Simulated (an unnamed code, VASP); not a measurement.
# SrB6 in two plane-wave programs, part 2 of 2

Aim: how closely do two programs agree when they are given the same cell, functional and k mesh?  The cell comes out of the VASP series on this material, whose earlier steps may have relaxed, scaled or displaced it; both programs get it as it stands.

VASP 6.6.1 and the unnamed code.

So far: The structure; VASP: relaxation of cell and atoms, LDA.

**3. The unnamed code: relaxation of cell and atoms, LDA**

Level of this step: the unnamed code beside VASP: Kohn-Sham DFT, plane waves, LDA (unnamed code).

The unnamed code runs on its default PAW (the set named soft_2) files.

The same cell, functional (in two slightly different forms), mesh and smearing now go to the unnamed code, which takes its cutoff from its data sets.

File input.yaml:

```yaml
crystal:
  lattice:
    - [4.1385446671, 0.0, 0.0]
    - [0.0, 4.1385446671, 0.0]
    - [0.0, 0.0, 4.1385446671]
  atoms:
    - { symbol: Sr, position: [0.0, 0.0, 0.0] }
    - { symbol: B, position: [0.7971811529, 0.5, 0.5] }
    - { symbol: B, position: [0.5, 0.7971811529, 0.5] }
    - { symbol: B, position: [0.5, 0.2028188471, 0.5] }
    - { symbol: B, position: [0.5, 0.5, 0.2028188471] }
    - { symbol: B, position: [0.5, 0.5, 0.7971811529] }
    - { symbol: B, position: [0.2028188471, 0.5, 0.5] }
hamiltonian:
  xc: lda
  pseudopotentials: { kind: paw }
kpoints:
  mp_grid: { grid: [6, 6, 6] }
scf:
  occupations: { method: gaussian, width: 0.03 }
relax:
  f_tol: 0.01
  max_steps: 60
  cell: { stress_tol: 0.05 }
output:
  forces: true
  stress: true
```

On the command line:

```bash
$ dft run input.yaml --threads 4 --pin off --max-ram 9216MiB --backend cpu --events-out ev --progress --plain --runs-dir out
```

Numbers of over 12 decimals in the logs are rounded to 6 here.

The log of the run:

```text
Engine: dft, aarch64-unknown-linux-gnu
Pseudopotentials: kind: paw
Pseudopotential: Sr, paw, valence charge 10, recommended cutoff 420 eV (normal), Sr.paw
Pseudopotential: B, paw, valence charge 3, recommended cutoff 420 eV (normal), B.paw
Functional definition: SPW92
  exchange = slater_x
  correlation = pw_c
Crystal: 7 atoms, lattice volume = 70.883 Å³
Basis set: ecut = 420 eV, 1357 PW (Γ)
Bands: 21, of which v1, the nominal top of the filled ones, is band 14 counted from 1 (13 counted from 0)
Symmetry: 48 space group operations
Space group: Pm-3m (ITA 221), of the structure as read, at distance tolerance 4.1e-5 Å
k-points: 20 of 216
Non-local potential: Sr, projectors of the file, l = 0: 3, l = 1: 2, l = 2: 2
Non-local potential: B, projectors of the file, l = 0: 2, l = 1: 2, l = 2: 1
PAW form: soft (Blöchl's): semilocal exchange-correlation on the pseudo side does not see the compensation charge
PAW frozen core: Sr, regenerated for the run's functional, and the local potential with it (the file was generated under x = pbe(κ = 0.804, μ = 0.219515), c = pbe(β = 0.066725))
PAW frozen core: B, regenerated for the run's functional, and the local potential with it (the file was generated under x = pbe(κ = 0.804, μ = 0.219515), c = pbe(β = 0.066725))
PAW one-centre angular grid: Sr, 110 points (default); XC on 64 Gauss nodes
PAW one-centre angular grid: B, 110 points (default); XC on 64 Gauss nodes
Initial density: superposition of atomic densities (neutral atoms: chi_scale 0, normalization atom), corrected by the library's trained network
Initial wavefunctions: pseudopotential atomic-orbital guess
Functional: x = slater, c = lda
SCF iter   1: F=—  HF=-4346.203601 eV  |F-HF|=—  |Δ(HF+E_count)|=         —  Δρ=4.60e-3  dr2=7.13e-3  ethr=1.77e-3  ⟨swp⟩=9.8  Hψ=2966  notcnv=0  defer=1
preconditioner: auto → Resta (q_TF=auto, 2.337 Å⁻¹)  ε∞=3.9  [insulator: Δε(μ)=0.108 eV  Ē_g=13.094 eV  σ=0.030 eV  W_gap=0.99  n_scr=18 (ndim 8)  ℏωp=22.5 eV  f_vac=0.000  D(μ)=0.06/eV (n_scr^D=0)  ε∞_Penn≈3.9]
SCF iter   2: F=—  HF=-4346.201807 eV  |F-HF|=—  |Δ(HF+E_count)|=   1.79e-3  Δρ=2.57e-3  dr2=4.21e-3  ethr=2.55e-5  ⟨swp⟩=2.1  Hψ=837  notcnv=0  defer=21
SCF iter   3: F=—  HF=-4346.200662 eV  |F-HF|=—  |Δ(HF+E_count)|=   1.15e-3  Δρ=6.16e-4  dr2=3.71e-4  ethr=1.51e-5  ⟨swp⟩=2.2  Hψ=674  notcnv=0  defer=22
SCF iter   4: F=—  HF=-4346.200565 eV  |F-HF|=—  |Δ(HF+E_count)|=   9.71e-5  Δρ=2.44e-4  dr2=6.05e-5  ethr=1.32e-6  ⟨swp⟩=2.6  Hψ=628  notcnv=0  defer=22
SCF iter   5: F=—  HF=-4346.200544 eV  |F-HF|=—  |Δ(HF+E_count)|=   2.05e-5  Δρ=2.63e-5  dr2=4.85e-7  ethr=2.16e-7  ⟨swp⟩=2.4  Hψ=656  notcnv=0  defer=22
SCF iter   6: F=-4346.200544 eV  HF=-4346.200544 eV  |F-HF|=3.23e-9  |Δ(HF+E_count)|=   1.39e-7  Δρ=5.82e-6  dr2=1.92e-8  ethr=3.57e-10  ⟨swp⟩=5.0  Hψ=1571  notcnv=0
SCF 1 converged in 6 iterations: F = -4346.200544 eV  dr2 = 1.92e-8
  greatest PAW one-centre occupation: 0.986 electrons in one spin orbital (limit 2), on the Sr atom at site 0 (counted from 0), in its partial waves of l = 0
relax step   1: F+E_penalty+E_count = -4346.20054447 eV  Δ(F+E_penalty+E_count) = +0.000e0 eV  max|allowed force component| = 2.066e-2 eV/Å  Δτ_max = 0.0000 Å  P = -0.432 GPa  Ω = 70.883 Å³  (6 SCF iters, dr2 threshold 1.00e-7 eV, accepted)
[...]
relax step   2: F+E_penalty+E_count = -4346.20095330 eV  Δ(F+E_penalty+E_count) = -4.088e-4 eV  max|allowed force component| = 1.853e-2 eV/Å  Δτ_max = 0.0001 Å  P = -0.157 GPa  Ω = 70.764 Å³  energy of the carried Pulay correction = +2.017e-4 eV  (3 SCF iters, dr2 threshold 4.67e-7 eV, accepted)
[...]
relax step   3: F+E_penalty+E_count = -4346.20109601 eV  Δ(F+E_penalty+E_count) = -1.427e-4 eV  max|allowed force component| = 5.078e-3 eV/Å  Δτ_max = 0.0001 Å  P = -0.004 GPa  Ω = 70.703 Å³  energy of the carried Pulay correction = +3.036e-4 eV  (4 SCF iters, dr2 threshold 6.18e-8 eV, accepted)
[...]
relax step   4: F+E_penalty+E_count = -4346.20080133 eV  Δ(F+E_penalty+E_count) = +2.947e-4 eV  max|allowed force component| = 4.929e-3 eV/Å  Δτ_max = 0.0000 Å  P = -0.009 GPa  Ω = 70.703 Å³  stress off target by 9.22e-3 GPa  SCF on the basis re-selected at this cell (its energy is not comparable with the rows above)  (4 SCF iters)
basis re-selected at this cell: Δ(F+E_penalty+E_count) = +2.947e-4 eV, ΔP = -0.005 GPa vs the last step (what re-selecting the basis moved, of the pressure what is left beyond the Pulay correction that the steps carried, after the strain that the cell walked since its last selection, with what the two solves' SCF thresholds leave and, on support functions, any second-order correction that the steps lacked; it is no m [...]
SCF converged after 4 iterations
Free energy (F): -4346.200801 eV
Harris-Foulkes:  -4346.200801 eV  (|F-HF|=1.27e-11)
Internal energy: -4346.200772 eV  (E = F + TS)
E sigma→0 (E₀):  -4346.200787 eV
Entropy (-TS):   -0.000029 eV (-0.004 meV/atom)
Fermi energy:    9.046516 eV
--- Per-component energies (eV) ---
  E_band       = -21.563307
  E_kinetic    = 551.940733
  E_local      = -732.009229  (includes V_loc(G=0)·N_el)
  E_nonlocal   = 278.388598
  E_hartree    = 169.390370
  E_xc         = -368.011950
  E_vxc        = -395.991481  (∫ρ·V_xc dr)
  E_paw        = -3033.152816  (= ΣΔE_a)
  E_vpaw       = -62.672671  (= ΣTr[D̂ρ^β])
  E_aug_tail   = -0.000021  (compensation charges beyond the density's cutoff)
  E_ewald      = -1213.315598
  E_core_change = 0.569141  (= ΣΔE_core)
  E_smearing   = -0.000029  (= −TS)
  E_closure    = -0.000000  (closes the sum)
  Σ components = -4346.200801   (vs F -4346.200801, Δ=0.00e0)
--- Forces (eV/Å), atoms counted from 1 ---
  atom   1  Sr    -0.00000000    -0.00000000    -0.00000000
  atom   2  B     -0.00492918    -0.00000000     0.00000000
  atom   3  B     -0.00000000    -0.00492918     0.00000000
  atom   4  B      0.00000000     0.00492918    -0.00000000
  atom   5  B     -0.00000000     0.00000000     0.00492918
  atom   6  B      0.00000000    -0.00000000    -0.00492918
  atom   7  B      0.00492918     0.00000000    -0.00000000
  max |Σ_I F_I| component: 1.91e-17 eV/Å
--- Stress (GPa, compression-positive) ---
       -0.009223      -0.000000       0.000000
       -0.000000      -0.009223       0.000000
        0.000000       0.000000      -0.009223
  P = ⅓ Tr σ = -0.0092 GPa (-0.092 kbar)
--- Relaxed structure (3 steps of the walk, 3 accepted, 1 SCFs on fresh bases) ---
  F+E_penalty+E_count = -4346.20080133 eV   max|allowed force component| = 4.929e-3 eV/Å   (the final SCF, on the basis selected at the relaxed cell)
  cell:  # Å, volume = 70.7035 Å³
    - [4.135045, 0, 0]
    - [0, 4.135045, 0]
    - [0, 0, 4.135045]
  atoms:
    - { symbol: Sr, position: [0, 0, 0] }
    - { symbol: B, position: [0.797171, 0.5, 0.5] }
    - { symbol: B, position: [0.5, 0.797171, 0.5] }
    - { symbol: B, position: [0.5, 0.202829, 0.5] }
    - { symbol: B, position: [0.5, 0.5, 0.202829] }
    - { symbol: B, position: [0.5, 0.5, 0.797171] }
    - { symbol: B, position: [0.202829, 0.5, 0.5] }
```

Run time: 2 s. Hardware: 4 threads of Arm Neoverse V1, shared host; peak memory 0.35 GiB; 6.8 s of CPU time.

**4. Comparison**

Known differences besides the PAW data sets themselves: the two LDA forms differ slightly; both relaxations stop at a tolerance, which leaves soft axes loose, and VASP keeps its plane-wave basis; the cutoff is 420 eV in the unnamed code and 450 eV in VASP; the unnamed code makes its cores anew for this functional, VASP keeps those of its LDA data sets; the unnamed code adds a Pulay correction to the stress that steers its cell, VASP none. Total energies have different zeros and are not compared.

Both answers:

| quantity | unnamed code | VASP | difference |
| --- | --- | --- | --- |
| volume (Å³) | 70.70 | 70.88 | -0.25 % |
| edge a after relaxation, in the typed setting (Å) | 4.135 | 4.138 | -0.08 % |

The walks stopped with -0.01 GPa left in the unnamed code and 0.00 GPa in VASP; each walk ends within a tolerance, so the volume difference is uncertain by about these residues over the bulk modulus, most in soft cells.

**5. Outcome**

* difference in volume (relaxation of cell and atoms, LDA): -0.25 %

In words: The difference in volume is -0.25 % (relaxation of cell and atoms, LDA), within the 1.2 % picked in this series as the mark of a large difference, as far as the stopping tolerances let one tell. Differences of this kind measure data sets and numerical settings, not the functional's error against experiment.

[Lines on the potential files, build, host, timing and source positions are cut from VASP's logs without a mark.]

[Logs are printed without paths, hosts, clocks, repeated set-up lines and the standing remarks that a program may print on its own settings, such as how far it seeks lower states.]

[Hosts, paths, dates, database ids (printed as entryN), source tags and the programs' standing remarks are cut or masked in the printed files.]
